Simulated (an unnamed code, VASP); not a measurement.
# LaAs in VASP and in the unnamed code

```
La As
1.0
     0.00000    3.06250    3.06250
     3.06250    0.00000    3.06250
     3.06250    3.06250    0.00000
La As
1 1
Cartesian
  0.0000 0.0000 0.0000
  3.0625 3.0625 3.0625
```

Alike in both runs: task single point; functional PBE; k mesh 12 × 12 × 12; occupations fermi-dirac, width 0.05 eV; no spin polarisation.

```csv
,VASP,unnamed code
version,VASP 6.6.1,unnamed code
potentials or method,"VASP PAW PBE potentials, release 64 (La, As), cutoff 520 eV","all-electron LAPW, scalar-relativistic"
```

|  | VASP | unnamed code | unnamed code less VASP |
| --- | --- | --- | --- |
| pressure (GPa) | 2.3 | 2.4 | +0.07 |

The unnamed code ran all-electron here, so the differences hold the error of VASP's frozen core and of both bases.

The runs have no spin-orbit coupling, so splittings on La are missing.
